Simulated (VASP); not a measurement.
Set up this calculation in VASP 6.6.1, as the native input.

* Task: single point
* Functional: PBEsol
* Potentials or basis: VASP PAW PBE potentials, release 64 (Te, Nb_sv)
* Cutoff: 520 eV
* k mesh: 8 × 8 × 7
* Occupations: fermi-dirac, width 0.05 eV
* Spin: no spin polarisation
* Ladder: free
* Further INCAR settings: ALGO = Normal; EDIFF = 1e-07; NBANDS = 16

The structure of NbTe lies in POSCAR:

```
NbTe
1.0
    3.7029743866      0.0000000000      0.0000000000
   -1.8514871933      3.2068698884      0.0000000000
    0.0000000000      0.0000000000      3.6942110000
Te Nb
1 1
Direct
    0.6653620000      0.3295180000     -0.0056360000
    0.0006730000     -0.0027150000      0.5068540000
```

The cell comes from a database or a generator and needn't be the stable form of this composition.

The cell isn't the ideal one: atoms moved at random, drawn with an rms of 0.05 Å.

These files were run (other wordings do the same):

INCAR

```
PREC = Accurate
ENCUT = 520
EDIFF = 1E-7
ISMEAR = -1
SIGMA = 0.05
LREAL = False
LASPH = True
NELM = 80
ALGO = Normal
ISIF = 2
LWAVE = False
LCHARG = False
GGA = PS
NBANDS = 16
```

KPOINTS

```
regular mesh
0
Gamma
  8 8 7
```

Potentials or basis: VASP PAW PBE potentials, release 64 (Te, Nb_sv).

Launch:

```bash
$ cat potpaw_PBE.64/Te/POTCAR potpaw_PBE.64/Nb_sv/POTCAR > POTCAR
$ mpirun -np 1 vasp_std > vasp.out
```

It gave:

| Quantity | Value |
| --- | --- |
| Pressure | -5.2 GPa |
| Largest force | 0.428 eV/Å |
| Band gap on the k mesh | none (metal or under the smearing width) |

Caveat: the PAW data sets were made with another functional, which shifts forces and pressure a little.

It took 100 s on 1 thread of AMD EPYC 7R43 64-Core Processor (Zen 3), on a shared host, peak memory 0.25 GiB.
